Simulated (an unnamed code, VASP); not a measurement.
**LaZn in VASP and in the unnamed code**

```
La Zn
1.0
     3.75622    0.00000    0.00000
     0.00000    3.75622    0.00000
     0.00000    0.00000    3.75622
La Zn
1 1
Direct
  0.00000 0.00000 0.00000
  0.50000 0.50000 0.50000
```

The cell comes from a database or a generator and needn't be the stable form of this composition.

Alike in both runs: task single point; functional PBE; k mesh 9 × 9 × 9; occupations fermi-dirac, width 0.08 eV; no spin polarisation.

|  | VASP | unnamed code |
| --- | --- | --- |
| version | VASP 6.6.1 | unnamed code |
| potentials or method | VASP PAW PBE potentials, release 64 (La, Zn), cutoff 520 eV | all-electron LAPW, scalar-relativistic |

```tsv
	VASP	unnamed code	unnamed code less VASP
pressure (GPa)	0.4	0.4	+0.07
```

The unnamed code ran all-electron here, so the differences hold the error of VASP's frozen core and of both bases.

The runs have no spin-orbit coupling, so splittings on La are missing.
